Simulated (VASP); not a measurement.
**Shielding tensors and field gradients of AlAs**

Wanted: the shieldings and field gradients at the nuclei of AlAs. The cell is of the zinc-blende type, one of the forms listed for this formula, which need not be the common one. The start is a cell from a database of measured crystal structures.

Program: VASP 6.6.1. Level of theory: LDA; plane waves and PAW (As, Al), in the first sound run; inputs show where later runs differ. Results are calculated unless marked as measured.

Most raw output is cut from this account.

### Step 1. Set-up

Symmetry: F-43m, No. 216, cubic system. Conventional cell: a = 5.661 Å, b = 5.661 Å, c = 5.661 Å, α = 90.00°, β = 90.00°, γ = 90.00°. Nearest to As lie 4 Al at 2.45 Å. Nearest to Al lie 4 As at 2.45 Å. Farther neighbours are not listed.

Structure file:

```xyz
2
Lattice="0.0000 2.8304 2.8304 2.8304 0.0000 2.8304 2.8304 2.8304 0.0000" Properties=species:S:1:pos:R:3 pbc="T T T"
As    4.2456    4.2456    4.2456
Al    0.0000    0.0000    0.0000
```

### Step 2. Ground state

The next steps need an insulator, so the gap is checked first.

The input, INCAR:

```
SYSTEM = AlAs
PREC = Accurate
ENCUT = 400
EDIFF = 1E-07
NELM = 100
ISMEAR = 0
SIGMA = 0.01
LREAL = .FALSE.
ALGO = Normal
GGA = CA
NBANDS = 10
LORBIT = 11
LWAVE = .FALSE.
LCHARG = .FALSE.
KPAR = 2
```

The input, POSCAR:

```
AlAs
1.0
    0.0000000000      2.8304000000      2.8304000000
    2.8304000000      0.0000000000      2.8304000000
    2.8304000000      2.8304000000      0.0000000000
As Al
1 1
Direct
    0.7500000000      0.7500000000      0.7500000000
    0.0000000000      0.0000000000      0.0000000000
```

The input, KPOINTS:

```
Automatic mesh
0
Gamma
7 7 7
0 0 0
```

The projector-augmented-wave data sets are As and Al (PBE family, release 64).

On the command line:

```console
$ mpirun -np 2 vasp_std
```

The job ended after 2 s (2 MPI ranks of AMD EPYC 9R45, shared host; peak memory 0.21 GiB).

The gap is read on the k-mesh alone, so it is an upper bound where the band edges lie off the mesh. The PAW data sets were made with PBE, though LDA sets exist; this is a small mismatch.

This step gave:

| Quantity | Value |
| --- | --- |
| free energy (TOTEN) | -10.51 eV |
| Fermi energy | 3.768 eV |
| pressure | -0.6258 GPa |
| gap on the k-mesh | 1.443 eV |
| least direct gap on the k-mesh | 1.897 eV |

The cell has a gap of 1.44 eV on this mesh. Spin-orbit coupling is left out, which can shift or reorder these edges.

### Step 3. Shielding tensors

This step: chemical shifts by linear response (GIPAW), LDA; plane waves and PAW (As, Al) (VASP 6.6.1).

LCHIMAG computes the induced currents by linear response. It needs tightly converged orbitals and a cutoff well above the default; LEFG adds the field gradients at no cost.

The input, INCAR:

```
SYSTEM = AlAs
PREC = Accurate
ENCUT = 340
EDIFF = 1E-09
NELM = 100
ISMEAR = 0
SIGMA = 0.01
LREAL = .FALSE.
ALGO = Normal
GGA = CA
NBANDS = 10
LWAVE = .FALSE.
LCHARG = .FALSE.
KPAR = 2
LCHIMAG = .TRUE.
LEFG = .TRUE.
DQ = 0.001
ICHIBARE = 1
LNMR_SYM_RED = .TRUE.
```

POSCAR is that of step 2.

The input, KPOINTS:

```
Automatic mesh
0
Gamma
12 12 12
0 0 0
```

The projector-augmented-wave data sets are As and Al (LDA family, release 64).

On the command line:

```console
$ mpirun -np 2 vasp_std
```

Run time: 2.4 min. Hardware: 2 MPI ranks; peak memory 0.39 GiB; 4.3 min of CPU time.

This step gave:

| Quantity | Value |
| --- | --- |
| Fermi energy | 3.849 eV |
| pressure | -0.9234 GPa |
| gap on the k-mesh | 1.340 eV |
| least direct gap on the k-mesh | 1.883 eV |

Valence and core; the G = 0 term is that of a spherical sample. NMR shielding, by row:

| atom | isotropic shielding (ppm) | span (ppm) | skew | isotropic shielding without the G = 0 term (ppm) |
| --- | --- | --- | --- | --- |
| As1 | 1477 | 0 | - | 1466 |
| Al2 | 384.5 | 0 | - | 372.8 |

Ordered as |Vzz| ≥ |Vxx| ≥ |Vyy|, the program's way. Electric field gradients, by row:

```csv
atom,Vxx (V/Å²),Vyy (V/Å²),Vzz (V/Å²),asymmetry
As1,0,0,-0.001,-
Al2,0,0,0,-
```

### Step 4. Outcome

```json
{
  "As, isotropic shielding": "1477.2 ppm",
  "Al, isotropic shielding": "384.5 ppm"
}
```

In words: At LDA the isotropic shieldings are As 1477.2 ppm; Al 384.5 ppm. In the first shielding run all tensors are isotropic to 0.5 ppm, as the cubic site symmetry asks. In the undistorted cell the field gradients vanish by symmetry; what its table shows is numerical noise. Shifts were not obtained, since a shift is the shielding of a reference compound, computed alike, less these values. The G = 0 term is the part set by the sample's shape, taken here for a sphere. No finer mesh was run, so convergence in it isn't shown. VASP's guide advises NLSPLINE for shieldings, which this input doesn't set; the effect wasn't tested. The cell is of the zinc-blende type, one of the forms listed for this formula, which need not be the common one.

[Lines on the potential files, build, host, timing and source positions are cut from VASP's logs without a mark.]

[Logs are printed without paths, hosts, clocks, repeated set-up lines and the standing remarks that a program may print on its own settings, such as how far it seeks lower states.]

[Hosts, paths, dates, database ids (printed as entryN), source tags and the programs' standing remarks are cut or masked in the printed files.]
